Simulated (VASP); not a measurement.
# AlSi15C16 (a cell with a defect) in VASP: further runs, part 3 of 3

VASP 6.6.1. Earlier steps stand in the parts before.

### Step 4. Relaxation of the atoms, PBE

File INCAR:

```
ALGO = Normal
EDIFF = 1E-7
EDIFFG = -0.03
ENCUT = 520
GGA = PE
GGA_COMPAT = F
IBRION = 2
ISIF = 2
ISMEAR = 0
LASPH = T
LCHARG = F
LREAL = Auto
LWAVE = F
NELECT = 126.0
NELM = 120
NELMIN = 4
NSW = 100
PREC = Accurate
SIGMA = 0.01
```

File KPOINTS:

```
Automatic mesh
0
Gamma
  1 1 1
  0.25 0.25 0.25
```

File POSCAR:

```
AlSi15C16
1.0
    6.1879230300      0.0000000600      0.0000000000
   -3.0939615600      5.3588985100      0.0000000000
    0.0000000000      0.0000000000     10.1287833600
Si Al C
15 1 16
Direct
    0.3333333300      0.1666666700      0.9378448600
    0.0000000000      0.0000000000      0.6879001300
    0.0000000000      0.0000000000      0.1879001300
    0.3333333300      0.6666666700      0.9378448600
    0.1666666700      0.8333333300      0.4378448600
    0.0000000000      0.5000000000      0.6879001300
    0.0000000000      0.5000000000      0.1879001300
    0.8333333300      0.1666666700      0.9378448600
    0.6666666700      0.3333333300      0.4378448600
    0.5000000000      0.0000000000      0.6879001300
    0.5000000000      0.0000000000      0.1879001300
    0.8333333300      0.6666666700      0.9378448600
    0.6666666700      0.8333333300      0.4378448600
    0.5000000000      0.5000000000      0.6879001300
    0.5000000000      0.5000000000      0.1879001300
    0.1666666700      0.3333333300      0.4378448600
    0.3333333300      0.1666666700      0.7498071200
    0.1666666700      0.3333333300      0.2498071200
    0.0000000000      0.0000000000      0.5004468900
    0.0000000000      0.0000000000      0.0004468900
    0.3333333300      0.6666666700      0.7498071200
    0.1666666700      0.8333333300      0.2498071200
    0.0000000000      0.5000000000      0.5004468900
    0.0000000000      0.5000000000      0.0004468900
    0.8333333300      0.1666666700      0.7498071200
    0.6666666700      0.3333333300      0.2498071200
    0.5000000000      0.0000000000      0.5004468900
    0.5000000000      0.0000000000      0.0004468900
    0.8333333300      0.6666666700      0.7498071200
    0.6666666700      0.8333333300      0.2498071200
    0.5000000000      0.5000000000      0.5004468900
    0.5000000000      0.5000000000      0.0004468900
```

Potentials or basis: VASP PAW PBE potentials, release 64 (Si, Al, C).

On the command line:

```console
> cat potpaw_PBE.64/Si/POTCAR potpaw_PBE.64/Al/POTCAR potpaw_PBE.64/C/POTCAR > POTCAR
> mpirun -np 1 vasp_std > vasp.out
```

OUTCAR:

```text
EDIFF = 1E-7
   EDIFFG = -0.03
   ENCUT = 520
   GGA = PE
   IBRION = 2
   ISIF = 2
   ISMEAR = 0
   LASPH = T
   LREAL = Auto
   NELECT = 126.0
   NELM = 120
   NELMIN = 4
   NSW = 100
   PREC = Accurate

 ion  position               nearest neighbor table
   1  0.333  0.167  0.938-  32 1.90  20 1.90  28 1.90  17 1.90   4 3.09   4 3.09   8 3.09   8 3.09
                            12 3.09  12 3.09  14 3.10   2 3.10  10 3.10  15 3.10   3 3.10  11 3.10
   2  0.000  0.000  0.688-  29 1.89  17 1.89  25 1.89  19 1.90   6 3.09   6 3.09  10 3.09  10 3.09
                            14 3.09  14 3.09  12 3.10   1 3.10   8 3.10  16 3.10  13 3.10   5 3.10
   3  0.000  0.000  0.188-  18 1.89  30 1.89  22 1.89  20 1.90   7 3.09   7 3.09  11 3.09  11 3.09
                            15 3.09  15 3.09  16 3.10  13 3.10   5 3.10  12 3.10   1 3.10   8 3.10
   4  0.333  0.667  0.938-  28 1.90  24 1.90  32 1.90  21 1.90   1 3.09   1 3.09  12 3.09  12 3.09
                             8 3.09   8 3.09  10 3.10   6 3.10  14 3.10  11 3.10   7 3.10  15 3.10
   5  0.167  0.833  0.438-  23 1.90  27 1.90  19 1.90  22 1.90  16 3.09  16 3.09  13 3.09  13 3.09
                             9 3.09   9 3.09   7 3.10  11 3.10   3 3.10   6 3.10  10 3.10   2 3.10
   6  0.000  0.500  0.688-  25 1.89  21 1.89  29 1.89  23 1.90   2 3.09   2 3.09  14 3.09  14 3.09
                            10 3.09  10 3.09   8 3.10   4 3.10  12 3.10   5 3.10   9 3.10  16 3.10
   7  0.000  0.500  0.188-  22 1.89  26 1.89  18 1.89  24 1.90   3 3.09   3 3.09  15 3.09  15 3.09
                            11 3.09  11 3.09   5 3.10   9 3.10  16 3.10   8 3.10   4 3.10  12 3.10
   8  0.833  0.167  0.938-  24 1.90  28 1.90  20 1.90  25 1.90  12 3.09  12 3.09   1 3.09   1 3.09
                             4 3.09   4 3.09   6 3.10  10 3.10   2 3.10   7 3.10  11 3.10   3 3.10
   9  0.667  0.333  0.438-  27 1.90  23 1.90  31 1.90  26 1.90  13 3.09  13 3.09  16 3.09  16 3.09
[... 17 lines left out ...]
  19  0.000  0.000  0.500-  16 1.90  13 1.90   5 1.90   2 1.90
  20  0.000  0.000  0.000-  12 1.90   1 1.90   8 1.90   3 1.90
  21  0.333  0.667  0.750-  10 1.89   6 1.89  14 1.89   4 1.90
  22  0.167  0.833  0.250-   7 1.89  11 1.89   3 1.89   5 1.90
[... 8 lines left out ...]
  31  0.500  0.500  0.500-  13 1.90  16 1.90   9 1.90  14 1.90
  32  0.500  0.500  0.000-   1 1.90  12 1.90   4 1.90  15 1.90

  LATTYP: Found a hexagonal cell.
 ALAT       =     6.1879230300
 C/A-ratio  =     1.6368631786

  Lattice vectors:

 A1 = (   6.1879230300,   0.0000000600,   0.0000000000)
 A2 = (  -3.0939615600,   5.3588985100,   0.0000000000)
 A3 = (   0.0000000000,   0.0000000000,  10.1287833600)

Analysis of symmetry for initial positions (statically):
=====================================================================
 Subroutine PRICEL returns:
 Original cell was already a primitive cell.

 Routine SETGRP: Setting up the symmetry group for a
 hexagonal supercell.

 Subroutine GETGRP returns: Found  6 space group operations
 (whereof  2 operations were pure point group operations)
 out of a pool of 24 trial point group operations.

The static configuration has the point symmetry C_1h.
 The point group associated with its full space group is C_3v.

Analysis of symmetry for dynamics (positions and initial velocities):
=====================================================================
 Subroutine PRICEL returns:
 Original cell was already a primitive cell.

 Routine SETGRP: Setting up the symmetry group for a
 hexagonal supercell.

 Subroutine GETGRP returns: Found  6 space group operations
 (whereof  2 operations were pure point group operations)
 out of a pool of 24 trial point group operations.

The dynamic configuration has the point symmetry C_1h.
 The point group associated with its full space group is C_3v.

 Subroutine INISYM returns: Found  6 space group operations
 (whereof  2 operations are pure point group operations),
 and found     1 'primitive' translations

[... 135 lines left out ...]
   NFREE  =      1    steps in history (QN), initial steepest desc. (CG)
   ISIF   =      2    stress and relaxation
   ISYM   =      2    0-nonsym 1-usesym 2-fastsym
   POTIM  = 0.5000    time-step for ionic-motion
   TEBEG  =    0.0;   TEEND  =   0.0 temperature during run
   PSTRESS=    0.0 pullay stress
   NELECT =     126.0000    total number of electrons
   NUPDOWN=      -1.0000    fix difference up-down
   EMIN   =  10.00;   EMAX   =-10.00  energy-range for DOS
   EFERMI =   0.00;   METHOD = LEGACY
   ISMEAR =     0;   SIGMA  =   0.01  broadening in eV -4-tet -1-fermi 0-gaus
   EFERMI_NEDOS =   21; number of points for ismear=-14 and -15
   IALGO  =     38    algorithm
   IMIX   =      4    mixing-type and parameters
     AMIX     =   0.40;   BMIX     =  1.00
     AMIX_MAG =   1.60;   BMIX_MAG =  1.00
  volume/ion in A,a.u.               =      10.50        70.83
  Fermi-wavevector in a.u.,A,eV,Ry     =   1.180699  2.231197 18.967196  1.394050
  Thomas-Fermi vector in A             =   2.316986
   LORBIT       =      0    0 simple, 1 ext, 2 COOP (PROOUT), +10 PAW based schemes
   GGA     = PE    functional components
   LHFCALC =     F    Hartree Fock is set to
   AEXX    =    0.0000 exact exchange contribution
   IVDW    =     0    specifies the selected vdW correction
   LEPSILON=     F    determine dielectric tensor
   LRPA    =     F    only Hartree local field effects (RPA)
 conjugate gradient relaxation of ions
 non-spin polarized calculation
 Gauss-broadening in eV      SIGMA  =   0.01
  energy-cutoff  :      520.00
  volume of cell :      335.88
 maximum number of plane-waves:      9024
 NGX is ok and might be reduce to    48
   NGX = 23   NGY = 23   NGZ = 37

--------------------------------------- Ionic step        1  -------------------------------------------

 number of electron     126.0000004 magnetization

 Free energy of the ion-electron system (eV)
  ---------------------------------------------------
  ext. energy  EPLUGINS =         0.00000000
  ---------------------------------------------------
  free energy    TOTEN  =      -250.24068886 eV

  energy without entropy =     -250.24068886  energy(sigma->0) =     -250.24068886

------------------------ aborting loop because EDIFF is reached ----------------------------------------

  FORCE on cell =-STRESS in cart. coord.  units (eV):
  Direction    XX          YY          ZZ          XY          YZ          ZX
  --------------------------------------------------------------------------------------
  -------------------------------------------------------------------------------------
  Total      -10.6271695    -10.6271695     -4.9366145     -0.0000000      0.0000000      0.0000000
  in kB      -50.6932893    -50.6932893    -23.5484365     -0.0000001      0.0000000      0.0000000
  external PRESSURE =     -41.6450050 kB  Pullay stress =       0.0000000 kB
[... 179 lines left out ...]
  FREE ENERGIE OF THE ION-ELECTRON SYSTEM (eV)
  ---------------------------------------------------
  free  energy   TOTEN  =      -250.5611743072 eV

  energy  without entropy=     -250.5611743072  energy(sigma->0) =     -250.56117431

[... ionic steps 4 to 7 ...]

--------------------------------------- Ionic step        8  -------------------------------------------

 number of electron     126.0000003 magnetization

------------------------ aborting loop because EDIFF is reached ----------------------------------------
[... 127 lines left out ...]
--------------------------------------- Ionic step       10  -------------------------------------------

 number of electron     126.0000003 magnetization

 Free energy of the ion-electron system (eV)
  ---------------------------------------------------
  ext. energy  EPLUGINS =         0.00000000
  ---------------------------------------------------
  free energy    TOTEN  =      -250.58519203 eV

  energy without entropy =     -250.58519203  energy(sigma->0) =     -250.58519203

 E-fermi :   7.2738     XC(G=0): -11.2588

 val. band max:        7.2215314147   @ k =   0.2500   0.2500   0.2500
 cond. band min:       7.4410982694   @ k =   0.2500   0.2500   0.2500
 fundamental gap:      0.2195668547
 Fermi energy:         7.2738065032

 k-point     1 :       0.2500    0.2500    0.2500
  band No.  band energies     occupation
      1      -6.5697      2.00000
      2      -5.9688      2.00000
      3      -5.6132      2.00000
      4      -5.5145      2.00000
      5      -5.0536      2.00000
      6      -4.9613      2.00000
[... 67 lines left out ...]
     74      13.4595      0.00000
     75      13.5846      0.00000
 [bands above 75 left out]

------------------------ aborting loop because EDIFF is reached ----------------------------------------

  FORCE on cell =-STRESS in cart. coord.  units (eV):
  Direction    XX          YY          ZZ          XY          YZ          ZX
  --------------------------------------------------------------------------------------
  -------------------------------------------------------------------------------------
  Total       -9.8622588     -9.8622588     -6.3620737     -0.0000000      0.0000000      0.0000000
  in kB      -47.0445433    -47.0445433    -30.3481036     -0.0000001      0.0000000      0.0000000
  external PRESSURE =     -41.4790634 kB  Pullay stress =       0.0000000 kB
[... 47 lines left out ...]
  FREE ENERGIE OF THE ION-ELECTRON SYSTEM (eV)
  ---------------------------------------------------
  free  energy   TOTEN  =      -250.5851920346 eV

  energy  without entropy=     -250.5851920346  energy(sigma->0) =     -250.58519203

 reached required accuracy - stopping structural energy minimisation
```

Wall time 8.8 min (1 thread of Oxide Virtual Turin-like, shared host); peak memory 0.44 GiB.

What came out:

| Quantity | Value |
| --- | --- |
| Free energy | -250.5852 eV |
| Energy gained by relaxing | 10.8 meV/atom |
| Ionic steps | 10 |
| Largest force after relaxing | 0.016 eV/Å |

Forces on the atoms (eV/Å):
```
Si   0.000  0.000 -0.001
Si   0.000  0.004 -0.003
Si   0.000  0.004 -0.004
Si   0.000  0.000 -0.001
Si  -0.001 -0.001 -0.005
Si   0.004 -0.002 -0.003
Si   0.004 -0.002 -0.004
Si   0.000  0.000 -0.001
Si   0.000  0.001 -0.005
Si   0.000  0.000  0.002
Si   0.000  0.000  0.007
Si   0.000  0.000 -0.015
Si   0.001 -0.001 -0.005
Si  -0.004 -0.002 -0.003
Si  -0.004 -0.002 -0.004
Al   0.000  0.000 -0.016
C   -0.001  0.000  0.002
C    0.000  0.000 -0.002
C    0.000  0.001  0.006
C    0.000 -0.002  0.001
C    0.000 -0.001  0.002
C   -0.004 -0.002  0.012
C    0.001  0.000  0.006
C   -0.002  0.001  0.001
C    0.001  0.000  0.002
C    0.000  0.005  0.012
C    0.000  0.000 -0.002
C    0.000  0.000  0.004
C    0.000  0.000 -0.001
C    0.004 -0.002  0.012
C   -0.001  0.000  0.006
C    0.002  0.001  0.001
```

The path:
```csv
step,energy change (eV),largest force (eV/Å),pressure (GPa)
1,0.0000,2.4931,-4.16
2,-0.2608,0.7693,-3.98
3,-0.3205,0.4045,-4.15
4,-0.3413,0.1706,-4.15
5,-0.3413,0.1750,-4.15
6,-0.3438,0.0559,-4.15
7,-0.3438,0.0467,-4.15
8,-0.3443,0.0400,-4.15
9,-0.3443,0.0391,-4.15
10,-0.3445,0.0164,-4.15
```

Final structure:
```cif
data_structure
_symmetry_space_group_name_H-M 'P 1'
_symmetry_Int_Tables_number 1
_cell_length_a 6.1879
_cell_length_b 6.1879
_cell_length_c 10.1288
_cell_angle_alpha 90.000
_cell_angle_beta 90.000
_cell_angle_gamma 120.000
_cell_volume 335.88
loop_
_atom_site_label
_atom_site_type_symbol
_atom_site_fract_x
_atom_site_fract_y
_atom_site_fract_z
_atom_site_occupancy
Si1 Si 0.33367 0.16633 0.93806 1
Si2 Si 0.99996 0.99992 0.68789 1
Si3 Si 0.99894 0.99787 0.18826 1
Si4 Si 0.33367 0.66733 0.93806 1
Si5 Si 0.16537 0.83268 0.43884 1
Si6 Si 0.99996 0.50004 0.68789 1
Si7 Si 0.99894 0.50106 0.18826 1
Si8 Si 0.83267 0.16633 0.93806 1
Si9 Si 0.66732 0.33463 0.43884 1
Si10 Si 0.50000 0.00000 0.68789 1
Si11 Si 0.50000 0.00000 0.18815 1
Si12 Si 0.83333 0.66667 0.93882 1
Si13 Si 0.66732 0.83268 0.43884 1
Si14 Si 0.50008 0.50004 0.68789 1
Si15 Si 0.50213 0.50106 0.18826 1
Al1 Al 0.16667 0.33333 0.43874 1
C1 C 0.33343 0.16657 0.74982 1
C2 C 0.16667 0.33333 0.23855 1
C3 C 0.99393 0.98787 0.50272 1
C4 C 0.00001 0.00001 0.99916 1
C5 C 0.33343 0.66686 0.74982 1
C6 C 0.16664 0.83332 0.24967 1
C7 C 0.99393 0.50607 0.50272 1
C8 C 0.00001 0.49999 0.99916 1
C9 C 0.83314 0.16657 0.74982 1
C10 C 0.66668 0.33336 0.24967 1
C11 C 0.50000 0.00000 0.50070 1
C12 C 0.50000 0.00000 0.00046 1
C13 C 0.83333 0.66667 0.75142 1
C14 C 0.66668 0.83332 0.24967 1
C15 C 0.51213 0.50607 0.50272 1
C16 C 0.49999 0.49999 0.99916 1
```

Levels at points of the mesh, in eV from the Fermi level:
```csv
k point,band 59,band 60,band 61,band 62,band 63,band 64,band 65,band 66,band 67,band 68
"(0.25, 0.25, 0.25)",-0.87,-0.64,-0.48,-0.35,-0.05,0.17,4.35,4.38,4.71,4.84
```

Caveat: the k points lie up to 1.17 Å⁻¹ apart, too coarse for converged energies, forces and pressures; the cell carries a net charge on a neutralising background, which shifts energy and pressure; the cell is charged against a uniform background, so pressure and absolute levels hang on convention.
